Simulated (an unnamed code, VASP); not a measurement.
**InCo3SnS2 in two plane-wave programs**

One calculation is typed for both programs; each brings its own data sets. How far apart do they land? The cell is taken from a series of runs on this material, whose earlier steps may have relaxed, scaled, displaced or heated it; both programs get it as it stands.

Calculated with the unnamed code; plane waves, with VASP 6.6.1 beside it; PBE.

## Step 1: Set-up

The structure is trigonal, space group R-3m (No. 166). The conventional cell has a = 5.311 Å, b = 5.311 Å, c = 13.662 Å, α = 90.00°, β = 90.00°, γ = 120.00°. In has 6 Co at 2.74 Å and 6 S at 3.16 Å nearest. Co has 2 S at 2.16 Å nearest. Nearest to Sn lie 6 Co at 2.66 Å and 2 S at 3.03 Å. Nearest to S lie 3 Co at 2.16 Å and 1 Sn at 3.03 Å and 3 In at 3.16 Å. Farther neighbours and most contacts between anions are not listed.

Coordinates:

```cif
data_structure
_symmetry_space_group_name_H-M 'R-3m:H'
_symmetry_Int_Tables_number 166
_cell_length_a 5.3105
_cell_length_b 5.3105
_cell_length_c 13.6621
_cell_angle_alpha 90.000
_cell_angle_beta 90.000
_cell_angle_gamma 120.000
_cell_volume 333.67
loop_
_atom_site_label
_atom_site_type_symbol
_atom_site_symmetry_multiplicity
_atom_site_Wyckoff_symbol
_atom_site_fract_x
_atom_site_fract_y
_atom_site_fract_z
_atom_site_occupancy
In1 In 3 b 0.66667 0.33333 0.83333 1
Co1 Co 9 e 0.00000 0.50000 0.00000 1
Sn1 Sn 3 a 0.00000 0.00000 0.00000 1
S1 S 6 c 0.33333 0.66667 0.88811 1
```

## Step 2: VASP: relaxation of cell and atoms, PBE

The relaxed volume is the usual yardstick between codes: in a stiff, nearly cubic crystal its relative difference is about their pressure difference at one cell divided by the bulk modulus.

Lines of VASP's logs that name or quote its potential files are left out.

Contents of INCAR:

```
SYSTEM = InCo3SnS2
PREC = Accurate
ENCUT = 600
EDIFF = 1E-07
NELM = 120
ISMEAR = 0
SIGMA = 0.01
LREAL = .FALSE.
ALGO = Normal
GGA = PE
NBANDS = 40
LASPH = .TRUE.
LORBIT = 11
LWAVE = .FALSE.
LCHARG = .FALSE.
ISIF = 3
IBRION = 2
NSW = 80
EDIFFG = -0.005
GGA_COMPAT = .FALSE.
NELMIN = 4
EFERMI = MIDGAP
KPAR = 2
```

Contents of POSCAR:

```
InCo3SnS2
1.0
    2.6552620000      1.5330160000      4.5540400000
   -2.6552620000      1.5330160000      4.5540400000
    0.0000000000     -3.0660330000      4.5540400000
In Co Sn S
1 3 1 2
Direct
    0.5000000544      0.5000000544      0.4999998913
    0.0000000544      0.5000000544      0.4999998913
    0.5000000000      0.5000000000      0.0000000000
    0.5000000544      0.0000000544      0.4999998913
    0.0000000000      0.0000000000      0.0000000000
    0.2214430358      0.2214430358      0.2214429636
    0.7785570729      0.7785570729      0.7785568189
```

Contents of KPOINTS:

```
Automatic mesh
0
Gamma
9 9 9
0 0 0
```

The projector-augmented-wave data sets are In_d, Co, Sn_d and S (PBE family, release 64).

Started as:

```
$ mpirun -np 2 vasp_std
```

Numbers of over 12 decimals in the logs are rounded to 6 here.

Log:

```text
[banner, memory and clock lines left out]
running    2 mpi-ranks, on    1 nodes
 distrk:  each k-point on    1 cores,    2 groups
 distr:  one band on    1 cores,    1 groups

 POSCAR found type information on POSCAR InCoSnS
 POSCAR found :  4 types and       7 ions
 LDA part: xc-table for (Slater+PW92), standard interpolation
 POSCAR, INCAR and KPOINTS ok, starting setup
 FFT: planning ... GRIDC
 FFT: planning ... GRID_SOFT
 FFT: planning ... GRID
 WAVECAR not read
 entering main loop
       N       E                     dE             d eps       ncg     rms          rms(c)
DAV:   1     0.683617549965E+03    0.68362E+03   -0.32648E+04  6816   0.248E+03
DAV:   2     0.625737654928E+02   -0.62104E+03   -0.60102E+03  6800   0.594E+02
DAV:   3    -0.345689550553E+02   -0.97143E+02   -0.93061E+02  7800   0.226E+02
DAV:   4    -0.413267901950E+02   -0.67578E+01   -0.66839E+01  8328   0.595E+01
DAV:   5    -0.415960977315E+02   -0.26931E+00   -0.26916E+00  9472   0.117E+01    0.215E+01
DAV:   6    -0.457509523452E+02   -0.41549E+01   -0.52047E+01  9296   0.816E+01    0.245E+01
DAV:   7    -0.383245613430E+02    0.74264E+01   -0.26260E+01  8472   0.719E+01    0.754E+00
DAV:   8    -0.384248034962E+02   -0.10024E+00   -0.35562E+00  8680   0.102E+01    0.299E+00
DAV:   9    -0.383507636939E+02    0.74040E-01   -0.30814E-01  9208   0.596E+00    0.157E+00
DAV:  10    -0.383500389312E+02    0.72476E-03   -0.39946E-02  8592   0.121E+00    0.128E+00
DAV:  11    -0.383471165799E+02    0.29224E-02   -0.69753E-03 10912   0.941E-01    0.579E-01
DAV:  12    -0.383465496967E+02    0.56688E-03   -0.28691E-03  8256   0.334E-01    0.188E-01
DAV:  13    -0.383464494836E+02    0.10021E-03   -0.70285E-04  8912   0.144E-01    0.107E-01
DAV:  14    -0.383464438579E+02    0.56256E-05   -0.13020E-04  9992   0.715E-02    0.462E-02
DAV:  15    -0.383464408531E+02    0.30049E-05   -0.26447E-05  8936   0.371E-02    0.441E-02
DAV:  16    -0.383464416777E+02   -0.82460E-06   -0.80808E-06  9752   0.168E-02    0.161E-02
DAV:  17    -0.383464414432E+02    0.23444E-06   -0.63763E-07  7664   0.558E-03    0.934E-03
DAV:  18    -0.383464413310E+02    0.11221E-06   -0.13883E-07  5360   0.258E-03    0.478E-03
DAV:  19    -0.383464411239E+02    0.20717E-06   -0.35100E-08  4880   0.238E-03    0.291E-03
DAV:  20    -0.383464409573E+02    0.16662E-06   -0.65294E-08  4728   0.132E-03    0.160E-03
DAV:  21    -0.383464409350E+02    0.22285E-07   -0.24210E-08  4552   0.102E-03
   1 F= -.38346441E+02 E0= -.38346441E+02  d E =-.383464E+02
[...]
2 F= -.38346230E+02 E0= -.38346230E+02  d E =0.210548E-03
[...]
3 F= -.38347757E+02 E0= -.38347757E+02  d E =-.131619E-02
 curvature:  -0.24 expect dE=-0.396E-05 dE for cont linesearch -0.248E-06
 ZBRENT: interpolating
 opt :   0.4753  next Energy=   -38.347757 (dE=-0.132E-02)
 bond charge predicted
       N       E                     dE             d eps       ncg     rms          rms(c)
DAV:   1    -0.383477641098E+02   -0.69941E-05   -0.12814E-04  7560   0.142E-01    0.212E-02
DAV:   2    -0.383477703978E+02   -0.62880E-05   -0.97209E-05  8776   0.122E-01    0.276E-02
DAV:   3    -0.383477578418E+02    0.12556E-04   -0.46876E-05  8608   0.882E-02    0.566E-03
DAV:   4    -0.383477572886E+02    0.55321E-06   -0.36798E-06  8464   0.165E-02    0.308E-03
DAV:   5    -0.383477570013E+02    0.28723E-06   -0.23706E-07  5664   0.630E-03    0.128E-03
DAV:   6    -0.383477567613E+02    0.24007E-06   -0.94940E-08  4072   0.237E-03    0.433E-04
DAV:   7    -0.383477567247E+02    0.36614E-07   -0.33111E-08  3872   0.199E-03
   4 F= -.38347757E+02 E0= -.38347757E+02  d E =-.131579E-02
 curvature:  -0.24 expect dE=-0.400E-05 dE for cont linesearch -0.219E-06
 trial: gam=-0.00992 g(F)=  0.154E-05 g(S)=  0.152E-04 ort = 0.702E-04 (trialstep = 0.895E+00)
 search vector abs. value=  0.158E-04
 reached required accuracy - stopping structural energy minimisation
```

Hardware: 2 MPI ranks of Intel Xeon Platinum 8375C at 2.90GHz (Ice Lake), shared host.

OUTCAR, selected parts (step 2):

```text
ion  position               nearest neighbor table
   1  0.500  0.500  0.500-   3 2.74   2 2.74   4 2.74   4 2.74   2 2.74   3 2.74   6 3.16   6 3.16
                             7 3.16   7 3.16   6 3.16   7 3.16   5 3.82   5 3.82   5 3.82   5 3.82
   2  0.000  0.500  0.500-   7 2.16   6 2.16   3 2.66   5 2.66   4 2.66   4 2.66   3 2.66   5 2.66
                             1 2.74   1 2.74
   3  0.500  0.500  0.000-   6 2.16   7 2.16   2 2.66   4 2.66   5 2.66   5 2.66   2 2.66   4 2.66
                             1 2.74   1 2.74
   4  0.500  0.000  0.500-   7 2.16   6 2.16   3 2.66   5 2.66   2 2.66   2 2.66   5 2.66   3 2.66
                             1 2.74   1 2.74
   5  0.000  0.000  0.000-   2 2.66   4 2.66   3 2.66   3 2.66   4 2.66   2 2.66   6 3.03   7 3.03
                             1 3.82   1 3.82   1 3.82   1 3.82   1 3.82   1 3.82
   6  0.221  0.221  0.221-   3 2.16   2 2.16   4 2.16   5 3.03   1 3.16   1 3.16   1 3.16
   7  0.779  0.779  0.779-   2 2.16   4 2.16   3 2.16   5 3.03   1 3.16   1 3.16   1 3.16

  LATTYP: Found a trigonal (rhomboedric) cell.
 ALAT       =     5.4899758348
 COS(alpha) =     0.5321529393

 Subroutine GETGRP returns: Found 12 space group operations
 (whereof 12 operations were pure point group operations)

The static configuration has the point symmetry D_3d.

 Found     85 irreducible k-points:

   k-points           NKPTS =     85   k-points in BZ     NKDIM =     85   number of bands    NBANDS=     40

   dimension x,y,z NGX =    48 NGY =   48 NGZ =   48
   dimension x,y,z NGXF=    96 NGYF=   96 NGZF=   96

   ENCUT  =  600.0 eV  44.10 Ry    6.64 a.u.  10.96 10.96 10.96*2*pi/ulx,y,z

   NELECT =      66.0000    total number of electrons

 k-points in reciprocal lattice and weights: Automatic mesh
   0.00000000  0.00000000  0.00000000       0.001
   0.11111111 -0.00000000  0.00000000       0.008
   0.22222222  0.00000000 -0.00000000       0.008
   0.33333333  0.00000000 -0.00000000       0.008
   0.44444444  0.00000000 -0.00000000       0.008
   0.11111111  0.11111111  0.00000000       0.008
   0.22222222  0.11111111 -0.00000000       0.016
   0.33333333  0.11111111  0.00000000       0.016
   0.44444444  0.11111111  0.00000000       0.016
[...]
0.44444444  0.44444444  0.44444444       0.003
  -0.44444444  0.44444444  0.44444444       0.008

 average (electrostatic) potential at core
       1 -92.0893       2 -79.2825       3 -79.2825       4 -79.2825       5 -97.9761
       6 -83.3666       7 -83.3666

 E-fermi :   9.0661

 k-point     1 :       0.0000    0.0000    0.0000
  band No.  band energies     occupation
    ...
     29       7.9647      2.00000
     30       7.9647      2.00000
     31       8.3422      2.00000
     32       8.4714      2.00000
     33       8.4714      2.00000
     34       9.1995      0.00000
     35       9.4529      0.00000
     36       9.4529      0.00000
     37       9.6535      0.00000
     38      10.2600      0.00000
    ...

 k-point     2 :       0.1111   -0.0000    0.0000
  band No.  band energies     occupation
    ...
     29       8.0246      2.00000
     30       8.0825      2.00000
     31       8.3386      2.00000
     32       8.5036      2.00000
     33       8.5132      2.00000
     34       9.2372      0.00000
     35       9.4881      0.00000
     36       9.5237      0.00000
     37       9.9852      0.00000
     38      10.3723      0.00000
    ...

 k-point     3 :       0.2222    0.0000   -0.0000
  band No.  band energies     occupation
    ...
     29       8.1137      2.00000
     30       8.2508      2.00000
     31       8.3185      2.00000
     32       8.5305      2.00000
     33       8.6313      2.00000
     34       9.3746      0.00000
     35       9.4955      0.00000
     36       9.7813      0.00000
     37      10.5951      0.00000
     38      10.9834      0.00000
    ...

  Total       -0.0294985     -0.0294985      0.0214790      0.0000000     -0.0000000      0.0000000
  in kB       -0.4268498     -0.4268499      0.3108059      0.0000000     -0.0000000      0.0000000
  external PRESSURE =      -0.1809646 kB  Pullay stress =       0.0000000 kB

  energy-cutoff  :      600.00
  volume of cell :      110.72
      direct lattice vectors                 reciprocal lattice vectors
     2.651375141  1.530771921  4.546763040     0.188581386  0.108877507  0.073312237
    -2.651375141  1.530771921  4.546763040    -0.188581386  0.108877507  0.073312237
     0.000000000 -3.061544839  4.546763040     0.000000000 -0.217755014  0.073312213

 POSITION                                       TOTAL-FORCE (eV/Angst)
 -----------------------------------------------------------------------------------
      0.00000      0.00000      6.82014         0.000000     -0.000000      0.000000
     -1.32569     -0.76539      4.54676         0.000000     -0.000000      0.000000
      0.00000      1.53077      4.54676         0.000000     -0.000000      0.000000
      1.32569     -0.76539      4.54676         0.000000      0.000000      0.000000
     -0.00000     -0.00000      0.00000         0.000000      0.000000      0.000000
      0.00000      0.00000      3.02287         0.000000      0.000000     -0.003993
      0.00000      0.00000     10.61742        -0.000000     -0.000000      0.003993
 -----------------------------------------------------------------------------------
    total drift:                               -0.000000     -0.000687     -0.000003

  FREE ENERGIE OF THE ION-ELECTRON SYSTEM (eV)
  ---------------------------------------------------
  free  energy   TOTEN  =       -38.3477567247 eV

  energy  without entropy=      -38.3477567247  energy(sigma->0) =      -38.34775672

 reached required accuracy - stopping structural energy minimisation

 total charge
# of ion       s       p       d       tot
------------------------------------------
    1        0.879   0.586   9.892  11.356
    2        0.409   0.536   7.477   8.422
    3        0.409   0.536   7.477   8.422
    4        0.409   0.536   7.477   8.422
    5        1.182   1.046  10.039  12.267
    6        1.343   2.351   0.000   3.694
    7        1.343   2.351   0.000   3.694
--------------------------------------------------
tot          5.975   7.943  42.361  56.279

[... 3 further parts left out ...]
```

CONTCAR:

```
InCo3SnS2
   1.00000000000000
     2.6513751405286126    1.5307719212067457    4.5467630404693491
    -2.6513751405286126    1.5307719212067457    4.5467630404693491
     0.0000000000000000   -3.0615448393517455    4.5467630399314469
  In              Co              Sn              S
     1     3     1     2
Direct
     0.5000000543999974    0.5000000543999974    0.4999998912999999
     0.0000000543999974    0.5000000543999974    0.4999998912999999
     0.5000000000000000    0.5000000000000000    0.0000000000000000
     0.5000000543999974    0.0000000543999974    0.4999998912999999
     0.0000000000000000    0.0000000000000000    0.0000000000000000
     0.2216134601501217    0.2216134601501217    0.2216133879499302
     0.7783866485498784    0.7783866485498784    0.7783863945500679
```

This run has no spin polarisation, so a moment on Co, if there is one, isn't seen.

(Continued in part 2 of 2.)

[Lines on the potential files, build, host, timing and source positions are cut from VASP's logs without a mark.]

[Logs are printed without paths, hosts, clocks, repeated set-up lines and the standing remarks that a program may print on its own settings, such as how far it seeks lower states.]

[Hosts, paths, dates, database ids (printed as entryN), source tags and the programs' standing remarks are cut or masked in the printed files.]

[VASP runs that did not converge can be left out without a line of their own.]
